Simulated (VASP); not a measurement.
# TiZn3 (Pm-3m) in VASP: notebook

The runs below take TiZn3 through single point, with r2SCAN.

Program: VASP 6.6.1. These are calculated values, not measurements. Logs are shortened: lines on timing, memory, paths and dates and some standing lists are left out, and cuts for length are marked.

## Step 1: The cell of the first run

It takes space group Pm-3m (No. 221, cubic). The conventional cell has a = 3.932 Å, b = 3.932 Å, c = 3.932 Å, α = 90.00°, β = 90.00°, γ = 90.00°. Within 3.7 Å of Ti (site symmetry m-3m) lie 12 Zn at 2.78 Å. Zn (site symmetry 4/mmm) has 4 Ti at 2.78 Å and 8 Zn at 2.78 Å within 3.7 Å.

## Step 2: Single point, r2SCAN

POSCAR reads:

```
TiZn3
1.0
    3.9322000000      0.0000000000      0.0000000000
    0.0000000000      3.9322000000      0.0000000000
    0.0000000000      0.0000000000      3.9322000000
Ti Zn
1 3
Direct
    0.0000000000      0.0000000000      0.0000000000
    0.0000000000      0.5000000000      0.5000000000
    0.5000000000      0.0000000000      0.5000000000
    0.5000000000      0.5000000000      0.0000000000
```

INCAR.step1 reads:

```
SYSTEM = TiZn3
PREC = Accurate ; ENCUT = 520
ISMEAR = 0 ; SIGMA = 0.1
LREAL = .False. ; LASPH = .True.
NELM = 100 ; NBANDS = 32
GGA = PE ; ALGO = Normal
EDIFF = 1E-4 ; LWAVE = .True.
LCHARG = .False.
```

INCAR.step2 reads:

```
SYSTEM = TiZn3
PREC = Accurate ; ENCUT = 520
EDIFF = 1E-6 ; ISMEAR = 0
SIGMA = 0.1 ; LREAL = .False.
LASPH = .True. ; NELM = 100
ALGO = Normal ; ISIF = 2
LWAVE = .False. ; LCHARG = .False.
METAGGA = R2SCAN ; LMIXTAU = .True.
NBANDS = 32 ; ISTART = 1
```

KPOINTS reads:

```
Automatic mesh
0
Gamma
  1 1 1
  0 0 0
```

Potentials or basis: VASP PAW PBE potentials, release 64 (Ti_sv, Zn).

The run is started by

```sh
cat potpaw_PBE.64/Ti_sv/POTCAR potpaw_PBE.64/Zn/POTCAR > POTCAR
cp INCAR.step1 INCAR
mpirun -np 1 vasp_gam > vasp.out
cp INCAR.step2 INCAR
mpirun -np 1 vasp_gam > vasp.out
```

OUTCAR:

```text
SYSTEM = TiZn3
   PREC = Accurate
   ENCUT = 520
   EDIFF = 1E-6
   ISMEAR = 0
   LREAL = .False.
   LASPH = .True.
   NELM = 100
   ISIF = 2
   METAGGA = R2SCAN
   ISTART = 1

 ion  position               nearest neighbor table
   1  0.000  0.000  0.000-   2 2.78   3 2.78   4 2.78   2 2.78   3 2.78   2 2.78   4 2.78   2 2.78
                             3 2.78   4 2.78   3 2.78   4 2.78
   2  0.000  0.500  0.500-   1 2.78   3 2.78   4 2.78   1 2.78   4 2.78   1 2.78   3 2.78   1 2.78
                             3 2.78   4 2.78   4 2.78   3 2.78
   3  0.500  0.000  0.500-   1 2.78   2 2.78   4 2.78   1 2.78   4 2.78   2 2.78   4 2.78   4 2.78
                             1 2.78   2 2.78   1 2.78   2 2.78
   4  0.500  0.500  0.000-   1 2.78   2 2.78   3 2.78   2 2.78   3 2.78   1 2.78   3 2.78   3 2.78
                             1 2.78   2 2.78   2 2.78   1 2.78

  LATTYP: Found a simple cubic cell.
 ALAT       =     3.9322000000

  Lattice vectors:

 A1 = (   3.9322000000,   0.0000000000,   0.0000000000)
 A2 = (   0.0000000000,   3.9322000000,   0.0000000000)
 A3 = (   0.0000000000,   0.0000000000,   3.9322000000)

Analysis of symmetry for initial positions (statically):
=====================================================================
 Subroutine PRICEL returns:
 Original cell was already a primitive cell.

 Routine SETGRP: Setting up the symmetry group for a
 simple cubic supercell.

 Subroutine GETGRP returns: Found 48 space group operations
 (whereof 48 operations were pure point group operations)
 out of a pool of 48 trial point group operations.

The static configuration has the point symmetry O_h .

Analysis of symmetry for dynamics (positions and initial velocities):
=====================================================================
 Subroutine PRICEL returns:
 Original cell was already a primitive cell.

 Routine SETGRP: Setting up the symmetry group for a
 simple cubic supercell.

 Subroutine GETGRP returns: Found 48 space group operations
 (whereof 48 operations were pure point group operations)
 out of a pool of 48 trial point group operations.

The dynamic configuration has the point symmetry O_h .

 Subroutine INISYM returns: Found 48 space group operations
 (whereof 48 operations are pure point group operations),
 and found     1 'primitive' translations

----------------------------------------------------------------------------------------

                                     Primitive cell

  volume of cell :      60.8005

  direct lattice vectors                    reciprocal lattice vectors
     3.932200000  0.000000000  0.000000000     0.254310564  0.000000000  0.000000000
     0.000000000  3.932200000  0.000000000     0.000000000  0.254310564  0.000000000
     0.000000000  0.000000000  3.932200000     0.000000000  0.000000000  0.254310564

  length of vectors
     3.932200000  3.932200000  3.932200000     0.254310564  0.254310564  0.254310564

  position of ions in fractional coordinates (direct lattice)
     0.000000000  0.000000000  0.000000000
     0.000000000  0.500000000  0.500000000
     0.500000000  0.000000000  0.500000000
     0.500000000  0.500000000  0.000000000

  ion indices of the primitive-cell ions
   primitive index   ion index
                 1           1
                 2           2
                 3           3
                 4           4

----------------------------------------------------------------------------------------

 KPOINTS: Automatic mesh

Automatic generation of k-mesh.
 Grid dimensions read from file:
 generate k-points for:    1    1    1

 Generating k-lattice:

  Cartesian coordinates                     Fractional coordinates (reciprocal lattice)
     0.254310564  0.000000000  0.000000000     1.000000000  0.000000000  0.000000000
     0.000000000  0.254310564  0.000000000     0.000000000  1.000000000  0.000000000
     0.000000000  0.000000000  0.254310564     0.000000000  0.000000000  1.000000000

  Length of vectors
     0.254310564  0.254310564  0.254310564

  Shift w.r.t. Gamma in fractional coordinates (k-lattice)
     0.000000000  0.000000000  0.000000000

 Subroutine IBZKPT returns following result:
 ===========================================

 Found      1 irreducible k-points:

 Following reciprocal coordinates:
            Coordinates               Weight
  0.000000  0.000000  0.000000      1.000000
   k-points           NKPTS =      1   k-points in BZ     NKDIM =      1   number of bands    NBANDS=     32
   number of dos      NEDOS =    301   number of ions     NIONS =      4
   total plane-waves  NPLWV =  27000
   dimension x,y,z NGX =    30 NGY =   30 NGZ =   30
   dimension x,y,z NGXF=    60 NGYF=   60 NGZF=   60
   ions per type =               1   3
   NGX,Y,Z   is equivalent  to a cutoff of  12.68, 12.68, 12.68 a.u.
   NGXF,Y,Z  is equivalent  to a cutoff of  25.37, 25.37, 25.37 a.u.
 SYSTEM =  TiZn3
   PREC   = accura    normal or accurate (medium, high low for compatibility)
   ISTART =      1    job   : 0-new  1-cont  2-samecut
   ICHARG =      0    charge: 1-file 2-atom 10-const
   ISPIN  =      1    spin polarized calculation?
   LNONCOLLINEAR =      F non collinear calculations
   LSORBIT =      F    spin-orbit coupling
   LASPH  =      T    aspherical Exc in radial PAW
   ENCUT  =  520.0 eV  38.22 Ry    6.18 a.u.   7.31  7.31  7.31*2*pi/ulx,y,z
   NELM   =    100;   NELMIN=  2; NELMDL=  0     # of ELM steps
   EDIFF  = 0.1E-05   stopping-criterion for ELM
   LREAL  =      F    real-space projection
[... 7 lines left out ...]
   TEBEG  =    0.0;   TEEND  =   0.0 temperature during run
   PSTRESS=    0.0 pullay stress
   NELECT =      48.0000    total number of electrons
   NUPDOWN=      -1.0000    fix difference up-down
   EMIN   =  10.00;   EMAX   =-10.00  energy-range for DOS
   EFERMI =   0.00;   METHOD = LEGACY
   ISMEAR =     0;   SIGMA  =   0.10  broadening in eV -4-tet -1-fermi 0-gaus
   EFERMI_NEDOS =   21; number of points for ismear=-14 and -15
   IALGO  =     38    algorithm
   IMIX   =      4    mixing-type and parameters
     AMIX     =   0.40;   BMIX     =  1.00
     AMIX_MAG =   1.60;   BMIX_MAG =  1.00
  volume/ion in A,a.u.               =      15.20       102.58
  Fermi-wavevector in a.u.,A,eV,Ry     =   1.513049  2.859248 31.148050  2.289317
  Thomas-Fermi vector in A             =   2.622892
   LORBIT       =      0    0 simple, 1 ext, 2 COOP (PROOUT), +10 PAW based schemes
   METAGGA = R2SCAN    functional components
   LHFCALC =     F    Hartree Fock is set to
   AEXX    =    0.0000 exact exchange contribution
   IVDW    =     0    specifies the selected vdW correction
   LEPSILON=     F    determine dielectric tensor
   LRPA    =     F    only Hartree local field effects (RPA)
 non-spin polarized calculation
 Gauss-broadening in eV      SIGMA  =   0.10
  energy-cutoff  :      520.00
  volume of cell :       60.80
 maximum number of plane-waves:       824
 NGX is ok and might be reduce to    30
   NGX = 15   NGY = 15   NGZ = 15

 number of electron      47.9999974 magnetization

 Free energy of the ion-electron system (eV)
  ---------------------------------------------------
  ext. energy  EPLUGINS =         0.00000000
  ---------------------------------------------------
  free energy    TOTEN  =       -32.79173456 eV

  energy without entropy =      -32.63747224  energy(sigma->0) =      -32.71460340

 E-fermi :   4.4542     XC(G=0): -12.7457

 val. band max:        4.4237354397   @ k =   0.0000   0.0000   0.0000
 cond. band min:       6.1432447701   @ k =   0.0000   0.0000   0.0000
 fundamental gap:      1.7195093304
 Fermi energy:         4.4541909946

 k-point     1 :       0.0000    0.0000    0.0000
  band No.  band energies     occupation
      1     -54.8219      2.00000
      2     -30.0507      2.00000
      3     -30.0507      2.00000
      4     -30.0507      2.00000
      5      -5.3429      2.00000
      6      -3.6114      2.00000
[... 24 lines left out ...]
     31      10.2071      0.00000
     32      13.2719      0.00000

------------------------ aborting loop because EDIFF is reached ----------------------------------------

  FORCE on cell =-STRESS in cart. coord.  units (eV):
  Direction    XX          YY          ZZ          XY          YZ          ZX
  --------------------------------------------------------------------------------------
  -------------------------------------------------------------------------------------
  Total        3.2731207      3.2731207      3.2731207     -0.0000000     -0.0000000     -0.0000000
  in kB       86.2513310     86.2513310     86.2513310     -0.0000000     -0.0000000     -0.0000000
  external PRESSURE =      86.2513310 kB  Pullay stress =       0.0000000 kB

 VOLUME and BASIS-vectors are now :
 -----------------------------------------------------------------------------
  energy-cutoff  :      520.00
  volume of cell :       60.80
      direct lattice vectors                 reciprocal lattice vectors
     3.932200000  0.000000000  0.000000000     0.254310564  0.000000000  0.000000000
     0.000000000  3.932200000  0.000000000     0.000000000  0.254310564  0.000000000
     0.000000000  0.000000000  3.932200000     0.000000000  0.000000000  0.254310564

 POSITION                                       TOTAL-FORCE (eV/Angst)
 -----------------------------------------------------------------------------------
      0.00000      0.00000      0.00000         0.000000      0.000000      0.000000
      0.00000      1.96610      1.96610         0.000000      0.000000      0.000000
      1.96610      0.00000      1.96610         0.000000      0.000000      0.000000
      1.96610      1.96610      0.00000         0.000000      0.000000      0.000000
 -----------------------------------------------------------------------------------
    total drift:                                0.000000      0.000000     -0.000000

  FREE ENERGIE OF THE ION-ELECTRON SYSTEM (eV)
  ---------------------------------------------------
  free  energy   TOTEN  =       -32.7917345563 eV

  energy  without entropy=      -32.6374722365  energy(sigma->0) =      -32.71460340
```

Run time: 18 s. Hardware: 1 thread of Intel Xeon 6975P-C (Granite Rapids), shared host; peak memory 0.16 GiB.

Results:

```yaml
Free_energy: -32.7917 eV
Pressure: 8.6 GPa
Band_gap_on_the_k_mesh: zero (filled and empty bands touch)
```

Levels at points of the mesh, in eV from the Fermi level:
| k point | band 21 | band 22 | band 23 | band 24 | band 25 | band 26 | band 27 | band 28 | band 29 | band 30 |
| --- | --- | --- | --- | --- | --- | --- | --- | --- | --- | --- |
| (0.00, 0.00, 0.00) | -1.14 | -1.14 | -0.03 | -0.03 | -0.03 | 1.69 | 1.69 | 1.69 | 5.35 | 5.35 |

Caveat: the k points lie up to 1.60 Å⁻¹ apart, too coarse for converged energies, forces and pressures; the PAW data sets were made with another functional, which shifts forces and pressure a little.

## Step 3: Single point, r2SCAN

POSCAR is that of step 2.

INCAR.step1 reads:

```
  PREC = Accurate
  ENCUT = 520
  ISMEAR = 0
  SIGMA = 0.1
  LREAL = False
  LASPH = True
  NELM = 100
  NBANDS = 32
  GGA = PE
  ALGO = Normal
  EDIFF = 1E-4
  LWAVE = True
  LCHARG = False
```

INCAR.step2 reads:

```
  PREC = Accurate
  ENCUT = 520
  EDIFF = 1E-6
  ISMEAR = 0
  SIGMA = 0.1
  LREAL = False
  LASPH = True
  NELM = 100
  ALGO = Normal
  ISIF = 2
  LWAVE = False
  LCHARG = False
  METAGGA = R2SCAN
  LMIXTAU = True
  NBANDS = 32
  ISTART = 1
```

KPOINTS reads:

```
regular mesh
0
Gamma
  2 2 2
```

Potentials or basis: VASP PAW PBE potentials, release 64 (Ti_sv, Zn).

The run is started by

```sh
cat potpaw_PBE.64/Ti_sv/POTCAR potpaw_PBE.64/Zn/POTCAR > POTCAR
cp INCAR.step1 INCAR
mpirun -np 1 vasp_std > vasp.out
cp INCAR.step2 INCAR
mpirun -np 1 vasp_std > vasp.out
```

Run time: 25 s. Hardware: 1 thread of Intel Xeon 6975P-C (Granite Rapids), shared host; peak memory 0.17 GiB.

Results (log left out):

* Free energy: -40.5379 eV
* Pressure: -4.4 GPa
* Band gap on the k mesh: zero (bands 24 and 25 overlap by 1.92 eV)

Levels at points of the mesh, in eV from the Fermi level:
```
           k point  band 20  band 21  band 22  band 23  band 24  band 25  band 26  band 27  band 28  band 29
(0.00, 0.00, 0.00)    -6.76    -0.97    -0.97    -0.03    -0.03    -0.03     1.39     1.39     1.39     5.44
(0.50, 0.00, 0.00)    -6.76    -6.55    -0.61    -0.61    -0.61     1.38     1.53     3.61     4.05     4.05
(0.50, 0.50, 0.00)    -5.65    -3.99    -3.99    -3.46     0.07     0.07     1.59     2.01     2.26     5.50
(0.50, 0.50, 0.50)    -2.68    -2.68    -2.68    -2.63    -1.85    -1.85    -1.85     1.78     1.78     3.84
```

Caveat: the k points lie up to 0.80 Å⁻¹ apart, too coarse for converged energies and pressures of a metal; the PAW data sets were made with another functional, which shifts forces and pressure a little.

## Step 4: Single point, r2SCAN

POSCAR is that of step 3.

INCAR.step1 reads:

```
PREC = Accurate ; ENCUT = 520
ISMEAR = 0 ; SIGMA = 0.1
LREAL = F ; LASPH = T
NELM = 60 ; NBANDS = 32
GGA = PE ; ALGO = Normal
EDIFF = 1E-4 ; LWAVE = T
LCHARG = F
```

INCAR.step2 reads:

```
PREC = Accurate ; ENCUT = 520
EDIFF = 1E-6 ; ISMEAR = 0
SIGMA = 0.1 ; LREAL = F
LASPH = T ; NELM = 60
ALGO = Normal ; ISIF = 2
LWAVE = F ; LCHARG = T
METAGGA = R2SCAN ; LMIXTAU = T
LELF = T ; LVHAR = T
NBANDS = 32 ; ISTART = 1
```

KPOINTS reads:

```
Automatic mesh
0
Gamma
  4 4 4
```

The run is started by

```sh
cat potpaw_PBE.64/Ti_sv/POTCAR potpaw_PBE.64/Zn/POTCAR > POTCAR
cp INCAR.step1 INCAR
mpirun -np 1 vasp_std > vasp.out
cp INCAR.step2 INCAR
mpirun -np 1 vasp_std > vasp.out
```

It took 41 s on 1 thread of Intel Xeon 6975P-C (Granite Rapids), shared host; peak memory 0.17 GiB.

Results (log left out):

```yaml
Free_energy: -40.3931 eV
Pressure: -3.4 GPa
Band_gap_on_the_k_mesh: zero (bands 24 and 25 overlap by 1.94 eV)
```

Levels at points of the mesh, in eV from the Fermi level:
```csv
k point,band 21,band 22,band 23,band 24,band 25,band 26,band 27,band 28
"(0.00, 0.00, 0.00)",-0.70,-0.70,0.16,0.16,0.16,1.64,1.64,1.64
"(0.50, 0.00, 0.00)",-6.35,-0.38,-0.38,-0.32,1.64,1.85,3.80,4.27
"(0.50, 0.50, 0.00)",-3.79,-3.79,-3.22,0.31,0.31,1.91,2.32,2.49
"(0.50, 0.50, 0.50)",-2.47,-2.47,-2.47,-1.63,-1.63,-1.63,2.11,2.11
```

Caveat: the k points lie up to 0.40 Å⁻¹ apart, too coarse for converged energies and pressures of a metal; the PAW data sets were made with another functional, which shifts forces and pressure a little.

## Step 5: Single point, r2SCAN

POSCAR is that of step 4.

INCAR.step1 reads:

```
PREC = Accurate ; ENCUT = 520
ISMEAR = 0 ; SIGMA = 0.1
LREAL = False ; LASPH = True
NELM = 100 ; NBANDS = 32
GGA = PE ; ALGO = Normal
EDIFF = 1E-4 ; LWAVE = True
LCHARG = False
```

INCAR.step2 reads:

```
PREC = Accurate ; ENCUT = 520
EDIFF = 1E-7 ; ISMEAR = 0
SIGMA = 0.1 ; LREAL = False
LASPH = True ; NELM = 100
ALGO = Normal ; ISIF = 2
LWAVE = False ; LCHARG = False
METAGGA = R2SCAN ; LMIXTAU = True
NBANDS = 32 ; ISTART = 1
```

KPOINTS reads:

```
regular mesh
0
Gamma
  6 6 6
```

The run is started by

```sh
cat potpaw_PBE.64/Ti_sv/POTCAR potpaw_PBE.64/Zn/POTCAR > POTCAR
cp INCAR.step1 INCAR
mpirun -np 1 vasp_std > vasp.out
cp INCAR.step2 INCAR
mpirun -np 1 vasp_std > vasp.out
```

Run time: 82 s. Hardware: 1 thread of Intel Xeon 6975P-C (Granite Rapids), shared host; peak memory 0.18 GiB.

It converged, with:

```yaml
Free_energy: -40.5003 eV
Pressure: -3.9 GPa
Band_gap_on_the_k_mesh: zero (bands 24 and 25 overlap by 2.17 eV)
```

Levels at points of the mesh, in eV from the Fermi level:
```
           k point  band 20  band 21  band 22  band 23  band 24  band 25  band 26  band 27  band 28  band 29
(0.00, 0.00, 0.00)    -6.56    -0.75    -0.75     0.16     0.16     0.16     1.56     1.56     1.56     5.64
(0.50, 0.00, 0.00)    -6.56    -6.35    -0.42    -0.42    -0.38     1.56     1.76     3.81     4.25     4.25
(0.50, 0.50, 0.00)    -5.46    -3.79    -3.79    -3.25     0.25     0.25     1.81     2.23     2.43     5.69
(0.50, 0.50, 0.50)    -2.49    -2.49    -2.49    -2.44    -1.64    -1.64    -1.64     2.01     2.01     4.02
```

Caveat: the cell stands under tension; the PAW data sets were made with another functional, which shifts forces and pressure a little.

## Step 6: Single point, r2SCAN

POSCAR is that of step 5.

INCAR.step1 reads:

```
ALGO     = Normal         # electronic algorithm
EDIFF    = 1E-4           # SCF threshold, eV
ENCUT    = 520            # plane-wave cutoff, eV
GGA      = PE             # functional
ISMEAR   = 0              # smearing method
LASPH    = True           # aspherical terms in the spheres
LCHARG   = False          # write CHGCAR
LREAL    = False          # projectors in reciprocal space
LWAVE    = True           # write WAVECAR
NBANDS   = 32             # bands
NELM     = 60             # most SCF steps
PREC     = Accurate       # precision mode
SIGMA    = 0.1            # smearing width, eV
```

INCAR.step2 reads:

```
ALGO     = Normal         # electronic algorithm
EDIFF    = 1E-6           # SCF threshold, eV
ENCUT    = 520            # plane-wave cutoff, eV
ISIF     = 2              # what is computed and relaxed
ISMEAR   = 0              # smearing method
ISTART   = 1            
LASPH    = True           # aspherical terms in the spheres
LCHARG   = True           # write CHGCAR
LELF     = True           # ELF
LMIXTAU  = True         
LREAL    = False          # projectors in reciprocal space
LVHAR    = True         
LWAVE    = False          # write WAVECAR
METAGGA  = R2SCAN         # meta-GGA
NBANDS   = 32             # bands
NELM     = 60             # most SCF steps
PREC     = Accurate       # precision mode
SIGMA    = 0.1            # smearing width, eV
```

KPOINTS reads:

```
k-points
0
Gamma
  8 8 8
```

Potentials or basis: VASP PAW PBE potentials, release 64 (Ti_sv, Zn).

The run is started by

```sh
cat potpaw_PBE.64/Ti_sv/POTCAR potpaw_PBE.64/Zn/POTCAR > POTCAR
cp INCAR.step1 INCAR
mpirun -np 1 vasp_std > vasp.out
cp INCAR.step2 INCAR
mpirun -np 1 vasp_std > vasp.out
```

Run time: 1.7 min. Hardware: 1 thread of Intel Xeon 6975P-C (Granite Rapids), shared host; peak memory 0.2 GiB.

It converged, with:

```
Free energy            : -40.5055 eV
Pressure               : -3.8 GPa
Band gap on the k mesh : zero (bands 24 and 25 overlap by 2.32 eV)
```

Levels at points of the mesh, in eV from the Fermi level:
```csv
k point,band 21,band 22,band 23,band 24,band 25,band 26,band 27,band 28
"(0.00, 0.00, 0.00)",-0.72,-0.72,0.19,0.19,0.19,1.58,1.58,1.58
"(0.50, 0.00, 0.00)",-6.33,-0.40,-0.40,-0.35,1.57,1.78,3.83,4.28
"(0.50, 0.50, 0.00)",-3.77,-3.77,-3.22,0.27,0.27,1.84,2.26,2.45
"(0.50, 0.50, 0.50)",-2.47,-2.47,-2.42,-1.62,-1.62,-1.62,2.04,2.04
```

Caveat: the cell stands under tension; the PAW data sets were made with another functional, which shifts forces and pressure a little.

## Step 7: Summary

| k mesh | gap on the mesh (eV) | pressure (GPa) |
| --- | --- | --- |
| 1 × 1 × 1 | none | 8.6 |
| 2 × 2 × 2 | none | -4.4 |
| 4 × 4 × 4 | none | -3.4 |
| 6 × 6 × 6 | none | -3.9 |
| 8 × 8 × 8 | none | -3.8 |

Alike in all rows: task single point; level r2SCAN; potentials or basis VASP PAW PBE potentials, release 64 (Ti_sv, Zn); no spin polarisation; cell as given; cutoff (eV) 520; smearing gaussian 0.1 eV.

Caveats: some runs use coarse meshes; the PAW data sets were made with another functional, which shifts forces and pressure a little; the cell stands under tension (at least some runs).

Absolute energies hang on the potentials; compare differences alone.

The gap in the log of VASP goes by the Fermi energy; the results here count the filled bands.